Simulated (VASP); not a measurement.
# NaMgF3 (Pm-3m) in VASP: a series of runs, part 2 of 2

VASP 6.6.1. The steps go on from the part before.

**5. Single point, PBEsol+D3(BJ)**

This run uses another cell than the first one, of 12.11 Å³/atom.

INCAR reads:

```
SYSTEM = NaMgF3
PREC = Accurate
ENCUT = 600
EDIFF = 1E-6
ISMEAR = 0
SIGMA = 0.01
LREAL = .FALSE.
LASPH = .TRUE.
NELM = 120
ALGO = Normal
ISIF = 2
LWAVE = .FALSE.
LCHARG = .FALSE.
GGA = PS
IVDW = 12
NBANDS = 23
GGA_COMPAT = .FALSE.
```

KPOINTS reads:

```
Automatic mesh
0
G
  5 5 5
  0 0 0
```

POSCAR reads:

```
NaMgF3
1.0
    3.9270058492      0.0000000000      0.0000000000
    0.0000000000      3.9270058492      0.0000000000
    0.0000000000      0.0000000000      3.9270058492
Na Mg F
1 1 3
Direct
    0.0000000000      0.0000000000      0.0000000000
    0.5000000000      0.5000000000      0.5000000000
    0.5000000000      0.5000000000      0.0000000000
    0.0000000000      0.5000000000      0.5000000000
    0.5000000000      0.0000000000      0.5000000000
```

Potentials or basis: VASP PAW PBE potentials, release 64 (Na_pv, Mg, F).

Launch:

```sh
$ cat potpaw_PBE.64/Na_pv/POTCAR potpaw_PBE.64/Mg/POTCAR potpaw_PBE.64/F/POTCAR > POTCAR
$ mpirun -np 1 vasp_std > vasp.out
```

OUTCAR:

```text
SYSTEM = NaMgF3
   PREC = Accurate
   ENCUT = 600
   EDIFF = 1E-6
   ISMEAR = 0
   LREAL = .FALSE.
   LASPH = .TRUE.
   NELM = 120
   ISIF = 2
   GGA = PS
   IVDW = 12
 IVDW          = 12

 ion  position               nearest neighbor table
   1  0.000  0.000  0.000-
   2  0.500  0.500  0.500-   3 1.96   4 1.96   5 1.96   3 1.96   5 1.96   4 1.96
   3  0.500  0.500  0.000-   2 1.96   2 1.96
   4  0.000  0.500  0.500-   2 1.96   2 1.96
   5  0.500  0.000  0.500-   2 1.96   2 1.96

  LATTYP: Found a simple cubic cell.
 ALAT       =     3.9270058492

  Lattice vectors:

 A1 = (   3.9270058492,   0.0000000000,   0.0000000000)
 A2 = (   0.0000000000,   3.9270058492,   0.0000000000)
 A3 = (   0.0000000000,   0.0000000000,   3.9270058492)

Analysis of symmetry for initial positions (statically):
=====================================================================
 Subroutine PRICEL returns:
 Original cell was already a primitive cell.

 Routine SETGRP: Setting up the symmetry group for a
[... 157 lines left out ...]

  energy without entropy =      -25.02065809  energy(sigma->0) =      -25.02065809

 E-fermi :  -1.6624     XC(G=0):  -9.4355

 val. band max:       -1.7212685423   @ k =   0.4000   0.4000   0.4000
 cond. band min:       4.2507221092   @ k =   0.0000   0.0000   0.0000
 fundamental gap:      5.9719906515
 Fermi energy:        -1.6623799194

 k-point     1 :       0.0000    0.0000    0.0000
  band No.  band energies     occupation
      1     -21.8734      2.00000
      2     -21.6871      2.00000
      3     -21.6871      2.00000
      4     -21.6871      2.00000
      5     -21.0684      2.00000
      6     -21.0684      2.00000
[... 249 lines left out ...]
     22      12.6599      0.00000
     23      14.3748      0.00000

------------------------ aborting loop because EDIFF is reached ----------------------------------------

 Edisp (eV)   -0.62857

 E8    (eV) :    -0.3908

  FORCE on cell =-STRESS in cart. coord.  units (eV):
  Direction    XX          YY          ZZ          XY          YZ          ZX
  --------------------------------------------------------------------------------------
  -------------------------------------------------------------------------------------
  Total      -1.32273    -1.32273    -1.32273     0.00000     0.00000    -0.00000
  in kB     -34.99438   -34.99438   -34.99438     0.00000     0.00000    -0.00000
  external pressure =      -34.99 kB  Pullay stress =        0.00 kB

 VOLUME and BASIS-vectors are now :
 -----------------------------------------------------------------------------
  energy-cutoff  :      600.00
  volume of cell :       60.56
      direct lattice vectors                 reciprocal lattice vectors
     3.927005849  0.000000000  0.000000000     0.254646934  0.000000000  0.000000000
     0.000000000  3.927005849  0.000000000     0.000000000  0.254646934  0.000000000
     0.000000000  0.000000000  3.927005849     0.000000000  0.000000000  0.254646934

 POSITION                                       TOTAL-FORCE (eV/Angst)
 -----------------------------------------------------------------------------------
      0.00000      0.00000      0.00000         0.000000      0.000000      0.000000
      1.96350      1.96350      1.96350         0.000000      0.000000      0.000000
      1.96350      1.96350      0.00000         0.000000      0.000000      0.000000
      0.00000      1.96350      1.96350         0.000000      0.000000      0.000000
      1.96350      0.00000      1.96350         0.000000      0.000000      0.000000
 -----------------------------------------------------------------------------------
    total drift:                                0.000000     -0.000000     -0.000000

  FREE ENERGIE OF THE ION-ELECTRON SYSTEM (eV)
  ---------------------------------------------------
  free  energy   TOTEN  =       -25.6492257259 eV

  energy  without entropy=      -25.6492257259  energy(sigma->0) =      -25.64922573
```

OSZICAR:

```text
N       E                     dE             d eps       ncg     rms          rms(c)
DAV:   1     0.305921368404E+03    0.30592E+03   -0.17102E+04   467   0.155E+03
DAV:   2    -0.268683863868E+01   -0.30861E+03   -0.28513E+03   551   0.426E+02
DAV:   3    -0.265533982608E+02   -0.23867E+02   -0.23751E+02   544   0.115E+02
DAV:   4    -0.269074600732E+02   -0.35406E+00   -0.35398E+00   523   0.150E+01
DAV:   5    -0.269135798966E+02   -0.61198E-02   -0.61194E-02   551   0.195E+00    0.789E+00
DAV:   6    -0.250831392665E+02    0.18304E+01   -0.56036E+00   523   0.168E+01    0.265E+00
DAV:   7    -0.250405149511E+02    0.42624E-01   -0.59103E-02   509   0.238E+00    0.163E+00
DAV:   8    -0.250202334708E+02    0.20281E-01   -0.48694E-02   580   0.431E+00    0.244E-01
DAV:   9    -0.250211544479E+02   -0.92098E-03   -0.11607E-02   572   0.928E-01    0.192E-01
DAV:  10    -0.250206616031E+02    0.49284E-03   -0.22499E-03   460   0.382E-01    0.145E-02
DAV:  11    -0.250206578810E+02    0.37221E-05   -0.58546E-05   565   0.179E-01    0.710E-03
DAV:  12    -0.250206580944E+02   -0.21342E-06   -0.62823E-06   601   0.376E-02
   1 F= -.25649226E+02 E0= -.25649226E+02  d E =-.313933E-18
```

It took 22 s on 1 thread of AMD EPYC 7R43 (Zen 3), shared host; peak memory 0.16 GiB.

What came out:

| Property | Result |
| --- | --- |
| Free energy | -25.6492 eV |
| Pressure | -3.5 GPa |
| Band gap on the k mesh | 5.97 eV (least direct gap 6.36 eV) |
| Dispersion energy per atom | -0.126 eV |

Levels at points of the mesh, in eV from the valence-band top:
| k point | band 11 | band 12 | band 13 | band 14 | band 15 | band 16 | band 17 | band 18 | band 19 | band 20 |
| --- | --- | --- | --- | --- | --- | --- | --- | --- | --- | --- |
| (0.00, 0.00, 0.00) | -0.59 | -0.59 | -0.38 | -0.38 | -0.38 | 5.97 | 13.43 | 13.49 | 13.49 | 15.49 |

Caveat: three body term missing; the cell stands under tension; the PAW data sets were made with another functional, which shifts forces and pressure a little; an odd mesh through Γ misses points on the zone boundary, where band edges can lie.

**6. Single point, PBEsol+D3(BJ)**

This run uses another cell than the first one, of 12.46 Å³/atom.

INCAR reads:

```
  PREC = Accurate
  ENCUT = 600
  EDIFF = 1E-6
  ISMEAR = 0
  SIGMA = 0.01
  LREAL = F
  LASPH = T
  NELM = 120
  ALGO = Normal
  ISIF = 2
  LWAVE = F
  LCHARG = F
  GGA = PS
  IVDW = 12
  NBANDS = 23
  GGA_COMPAT = F
```

KPOINTS reads:

```
Automatic mesh
0
Gamma
  5 5 5
```

POSCAR, as its differences from that of step 5:

```diff
@@ -2,5 +2,5 @@
 1.0
-    3.9270058492      0.0000000000      0.0000000000
-    0.0000000000      3.9270058492      0.0000000000
-    0.0000000000      0.0000000000      3.9270058492
+    3.9644081560      0.0000000000      0.0000000000
+    0.0000000000      3.9644081560      0.0000000000
+    0.0000000000      0.0000000000      3.9644081560
 Na Mg F
```

Potentials or basis: VASP PAW PBE potentials, release 64 (Na_pv, Mg, F).

Launch:

```sh
$ cat potpaw_PBE.64/Na_pv/POTCAR potpaw_PBE.64/Mg/POTCAR potpaw_PBE.64/F/POTCAR > POTCAR
$ mpirun -np 1 vasp_std > vasp.out
```

OUTCAR:

```text
PREC = Accurate
   ENCUT = 600
   EDIFF = 1E-6
   ISMEAR = 0
   LREAL = F
   LASPH = T
   NELM = 120
   ISIF = 2
   GGA = PS
   IVDW = 12
 IVDW          = 12

 ion  position               nearest neighbor table
   1  0.000  0.000  0.000-
   2  0.500  0.500  0.500-   3 1.98   4 1.98   5 1.98   3 1.98   5 1.98   4 1.98
   3  0.500  0.500  0.000-   2 1.98   2 1.98
   4  0.000  0.500  0.500-   2 1.98   2 1.98
   5  0.500  0.000  0.500-   2 1.98   2 1.98

  LATTYP: Found a simple cubic cell.
 ALAT       =     3.9644081560

  Lattice vectors:

 A1 = (   3.9644081560,   0.0000000000,   0.0000000000)
 A2 = (   0.0000000000,   3.9644081560,   0.0000000000)
 A3 = (   0.0000000000,   0.0000000000,   3.9644081560)

Analysis of symmetry for initial positions (statically):
=====================================================================
 Subroutine PRICEL returns:
 Original cell was already a primitive cell.

 Routine SETGRP: Setting up the symmetry group for a
 simple cubic supercell.

 Subroutine GETGRP returns: Found 48 space group operations
 (whereof 48 operations were pure point group operations)
 out of a pool of 48 trial point group operations.

The static configuration has the point symmetry O_h .

Analysis of symmetry for dynamics (positions and initial velocities):
=====================================================================
 Subroutine PRICEL returns:
 Original cell was already a primitive cell.

 Routine SETGRP: Setting up the symmetry group for a
 simple cubic supercell.

 Subroutine GETGRP returns: Found 48 space group operations
 (whereof 48 operations were pure point group operations)
 out of a pool of 48 trial point group operations.

The dynamic configuration has the point symmetry O_h .

 Subroutine INISYM returns: Found 48 space group operations
 (whereof 48 operations are pure point group operations),
 and found     1 'primitive' translations

----------------------------------------------------------------------------------------

                                     Primitive cell

  volume of cell :      62.3067

  direct lattice vectors                    reciprocal lattice vectors
     3.964408156  0.000000000  0.000000000     0.252244461  0.000000000  0.000000000
     0.000000000  3.964408156  0.000000000     0.000000000  0.252244461  0.000000000
     0.000000000  0.000000000  3.964408156     0.000000000  0.000000000  0.252244461

  length of vectors
     3.964408156  3.964408156  3.964408156     0.252244461  0.252244461  0.252244461

  position of ions in fractional coordinates (direct lattice)
     0.000000000  0.000000000  0.000000000
     0.500000000  0.500000000  0.500000000
     0.500000000  0.500000000  0.000000000
     0.000000000  0.500000000  0.500000000
     0.500000000  0.000000000  0.500000000

  ion indices of the primitive-cell ions
   primitive index   ion index
                 1           1
                 2           2
                 3           3
[... 22 lines left out ...]
     0.000000000  0.000000000  0.000000000

 Subroutine IBZKPT returns following result:
 ===========================================

 Found     10 irreducible k-points:

 Following reciprocal coordinates:
            Coordinates               Weight
  0.000000  0.000000  0.000000      1.000000
  0.200000  0.000000  0.000000      6.000000
  0.400000  0.000000  0.000000      6.000000
  0.200000  0.200000  0.000000     12.000000
  0.400000  0.200000  0.000000     24.000000
  0.400000  0.400000  0.000000     12.000000
  0.200000  0.200000  0.200000      8.000000
  0.400000  0.200000  0.200000     24.000000
  0.400000  0.400000  0.200000     24.000000
  0.400000  0.400000  0.400000      8.000000
   k-points           NKPTS =     10   k-points in BZ     NKDIM =     10   number of bands    NBANDS=     23
   number of dos      NEDOS =    301   number of ions     NIONS =      5
   total plane-waves  NPLWV =  32768
   dimension x,y,z NGX =    32 NGY =   32 NGZ =   32
   dimension x,y,z NGXF=    64 NGYF=   64 NGZF=   64
   ions per type =               1   1   3
   NGX,Y,Z   is equivalent  to a cutoff of  13.42, 13.42, 13.42 a.u.
   NGXF,Y,Z  is equivalent  to a cutoff of  26.84, 26.84, 26.84 a.u.
 SYSTEM =  unknown system
   PREC   = accura    normal or accurate (medium, high low for compatibility)
   ISTART =      0    job   : 0-new  1-cont  2-samecut
   ICHARG =      2    charge: 1-file 2-atom 10-const
   ISPIN  =      1    spin polarized calculation?
   LNONCOLLINEAR =      F non collinear calculations
   LSORBIT =      F    spin-orbit coupling
   LASPH  =      T    aspherical Exc in radial PAW
   ENCUT  =  600.0 eV  44.10 Ry    6.64 a.u.   7.92  7.92  7.92*2*pi/ulx,y,z
   NELM   =    120;   NELMIN=  2; NELMDL= -5     # of ELM steps
   EDIFF  = 0.1E-05   stopping-criterion for ELM
   LREAL  =      F    real-space projection
   EDIFFG = 0.1E-04   stopping-criterion for IOM
   NSW    =      0    number of steps for IOM
   IBRION =     -1    ionic relax: 0-MD 1-quasi-New 2-CG
   NFREE  =      0    steps in history (QN), initial steepest desc. (CG)
   ISIF   =      2    stress and relaxation
   ISYM   =      2    0-nonsym 1-usesym 2-fastsym
   POTIM  = 0.5000    time-step for ionic-motion
   TEBEG  =    0.0;   TEEND  =   0.0 temperature during run
   PSTRESS=    0.0 pullay stress
   NELECT =      30.0000    total number of electrons
   NUPDOWN=      -1.0000    fix difference up-down
   EMIN   =  10.00;   EMAX   =-10.00  energy-range for DOS
   EFERMI =   0.00;   METHOD = LEGACY
   ISMEAR =     0;   SIGMA  =   0.01  broadening in eV -4-tet -1-fermi 0-gaus
   EFERMI_NEDOS =   21; number of points for ismear=-14 and -15
   IALGO  =     38    algorithm
   IMIX   =      4    mixing-type and parameters
     AMIX     =   0.40;   BMIX     =  1.00
     AMIX_MAG =   1.60;   BMIX_MAG =  1.00
  volume/ion in A,a.u.               =      12.46        84.09
  Fermi-wavevector in a.u.,A,eV,Ry     =   1.283129  2.424762 22.400894  1.646419
  Thomas-Fermi vector in A             =   2.415400
   LORBIT       =      0    0 simple, 1 ext, 2 COOP (PROOUT), +10 PAW based schemes
   GGA     = PS    functional components
   LHFCALC =     F    Hartree Fock is set to
   AEXX    =    0.0000 exact exchange contribution
   IVDW    =    12    specifies the selected vdW correction
   LEPSILON=     F    determine dielectric tensor
   LRPA    =     F    only Hartree local field effects (RPA)
 non-spin polarized calculation
 Gauss-broadening in eV      SIGMA  =   0.01
  energy-cutoff  :      600.00
  volume of cell :       62.31
 maximum number of plane-waves:      2103
 NGX is ok and might be reduce to    32
   NGX = 15   NGY = 15   NGZ = 15

 number of electron      29.9999991 magnetization

 Free energy of the ion-electron system (eV)
  ---------------------------------------------------
  ext. energy  EPLUGINS =         0.00000000
  ---------------------------------------------------
  free energy    TOTEN  =       -24.99671970 eV

  energy without entropy =      -24.99671970  energy(sigma->0) =      -24.99671970

 E-fermi :  -1.8054     XC(G=0):  -9.2967

 val. band max:       -1.8633081692   @ k =   0.4000   0.4000   0.4000
 cond. band min:       3.9791100896   @ k =   0.0000   0.0000   0.0000
 fundamental gap:      5.8424182588
 Fermi energy:        -1.8054201474

 k-point     1 :       0.0000    0.0000    0.0000
  band No.  band energies     occupation
      1     -21.9280      2.00000
      2     -21.8913      2.00000
      3     -21.8913      2.00000
      4     -21.8913      2.00000
      5     -21.1739      2.00000
      6     -21.1739      2.00000
[... 249 lines left out ...]
     22      12.2712      0.00000
     23      13.8619      0.00000

------------------------ aborting loop because EDIFF is reached ----------------------------------------

 Edisp (eV)   -0.61012

 E8    (eV) :    -0.3792

  FORCE on cell =-STRESS in cart. coord.  units (eV):
  Direction    XX          YY          ZZ          XY          YZ          ZX
  --------------------------------------------------------------------------------------
  -------------------------------------------------------------------------------------
  Total      -2.03567    -2.03567    -2.03567    -0.00000     0.00000    -0.00000
  in kB     -52.34592   -52.34592   -52.34592    -0.00000     0.00000    -0.00000
  external pressure =      -52.35 kB  Pullay stress =        0.00 kB

 VOLUME and BASIS-vectors are now :
 -----------------------------------------------------------------------------
  energy-cutoff  :      600.00
  volume of cell :       62.31
      direct lattice vectors                 reciprocal lattice vectors
     3.964408156  0.000000000  0.000000000     0.252244461  0.000000000  0.000000000
     0.000000000  3.964408156  0.000000000     0.000000000  0.252244461  0.000000000
     0.000000000  0.000000000  3.964408156     0.000000000  0.000000000  0.252244461

 POSITION                                       TOTAL-FORCE (eV/Angst)
 -----------------------------------------------------------------------------------
      0.00000      0.00000      0.00000         0.000000      0.000000      0.000000
      1.98220      1.98220      1.98220         0.000000      0.000000      0.000000
      1.98220      1.98220      0.00000         0.000000      0.000000      0.000000
      0.00000      1.98220      1.98220         0.000000      0.000000      0.000000
      1.98220      0.00000      1.98220         0.000000      0.000000      0.000000
 -----------------------------------------------------------------------------------
    total drift:                                0.000000     -0.000000     -0.000000

  FREE ENERGIE OF THE ION-ELECTRON SYSTEM (eV)
  ---------------------------------------------------
  free  energy   TOTEN  =       -25.6068408914 eV

  energy  without entropy=      -25.6068408914  energy(sigma->0) =      -25.60684089
```

OSZICAR:

```text
N       E                     dE             d eps       ncg     rms          rms(c)
DAV:   1     0.292393310007E+03    0.29239E+03   -0.17045E+04   460   0.153E+03
DAV:   2    -0.928893548489E+00   -0.29332E+03   -0.26857E+03   519   0.421E+02
DAV:   3    -0.264739898078E+02   -0.25545E+02   -0.25374E+02   537   0.118E+02
DAV:   4    -0.268905277417E+02   -0.41654E+00   -0.41627E+00   544   0.163E+01
DAV:   5    -0.268973026402E+02   -0.67749E-02   -0.67747E-02   523   0.206E+00    0.789E+00
DAV:   6    -0.250591815727E+02    0.18381E+01   -0.57626E+00   537   0.168E+01    0.269E+00
DAV:   7    -0.250163791226E+02    0.42802E-01   -0.57983E-02   481   0.239E+00    0.164E+00
DAV:   8    -0.249962781531E+02    0.20101E-01   -0.50464E-02   574   0.466E+00    0.246E-01
DAV:   9    -0.249972722328E+02   -0.99408E-03   -0.12101E-02   572   0.941E-01    0.201E-01
DAV:  10    -0.249967225291E+02    0.54970E-03   -0.25248E-03   481   0.399E-01    0.148E-02
DAV:  11    -0.249967194759E+02    0.30531E-05   -0.62239E-05   551   0.160E-01    0.756E-03
DAV:  12    -0.249967197046E+02   -0.22865E-06   -0.67258E-06   580   0.320E-02
   1 F= -.25606841E+02 E0= -.25606841E+02  d E =-.100994E-17
```

It took 18 s on 1 thread of AMD EPYC 7R43 (Zen 3), shared host; peak memory 0.15 GiB.

Results:

* Free energy: -25.6068 eV
* Pressure: -5.2 GPa
* Band gap on the k mesh: 5.84 eV (least direct gap 6.22 eV)
* Dispersion energy per atom: -0.122 eV

Caveat: three body term missing; the cell stands under tension; the PAW data sets were made with another functional, which shifts forces and pressure a little; an odd mesh through Γ misses points on the zone boundary, where band edges can lie.

**7. The runs side by side**

```csv
cell,gap on the mesh (eV),pressure (GPa)
"a = 3.810 Å, 5 atoms",6.41,3.8
"a = 3.850 Å, 5 atoms",6.25,0.9
"a = 3.889 Å, 5 atoms",6.11,-1.5
"a = 3.927 Å, 5 atoms",5.97,-3.5
"a = 3.964 Å, 5 atoms",5.84,-5.2
```

Alike in all rows: task single point; level PBEsol+D3(BJ); potentials or basis VASP PAW PBE potentials, release 64 (Na_pv, Mg, F); no spin polarisation; k mesh 5 × 5 × 5; cutoff (eV) 600; smearing gaussian 0.01 eV.

Caveats: three body term missing; the PAW data sets were made with another functional, which shifts forces and pressure a little; an odd mesh through Γ misses points on the zone boundary, where band edges can lie; the cell stands under tension (at least some runs); the cell stands under pressure (at least some runs).

Total energies depend on the potentials used, so only differences within one code and one set of settings carry meaning.
